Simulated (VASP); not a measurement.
Set up this calculation in VASP 6.6.1, as the native input.

* Task: single point
* Functional: PBE
* Potentials or basis: VASP PAW PBE potentials, release 64 (Si)
* Cutoff: 520 eV
* k mesh: 10 × 10 × 10
* Occupations: gaussian, width 0.05 eV
* Spin: no spin polarisation
* Dipole correction: no
* Further INCAR settings: ALGO = Normal; EDIFF = 1e-06; NBANDS = 11

The structure of Si lies in POSCAR:

```
Si
1.0
    0.0000000000      2.6903972155      2.8935222053
    2.6903972155      0.0000000000      2.8935222053
    2.6903972155      2.6903972155      0.0000000000
Si
2
Direct
    0.5000000000      0.5000000000      0.5000000000
    0.7500000000      0.7500000000      0.7500000000
```

The input as run:

INCAR

```
  ALGO = Normal
  EDIFF = 1E-6
  ENCUT = 520
  GGA = PE
  ISIF = 2
  ISMEAR = 0
  LASPH = T
  LCHARG = T
  LELF = T
  LREAL = F
  LVHAR = T
  LWAVE = F
  NBANDS = 11
  NELM = 80
  PREC = Accurate
  SIGMA = 0.05
```

KPOINTS

```
k-points
0
Gamma
  10 10 10
```

Potentials or basis: VASP PAW PBE potentials, release 64 (Si).

Run with:

```sh
$ cat potpaw_PBE.64/Si/POTCAR > POTCAR
$ mpirun -np 1 vasp_std > vasp.out
```

Results of the run:

The pressure is -2.2 GPa and the band gap on the k mesh is 0.27 eV (least direct gap 2.01 eV).

It took 46 s on 1 thread of AMD EPYC 7R13, with other jobs on the host, peak memory 0.15 GiB.
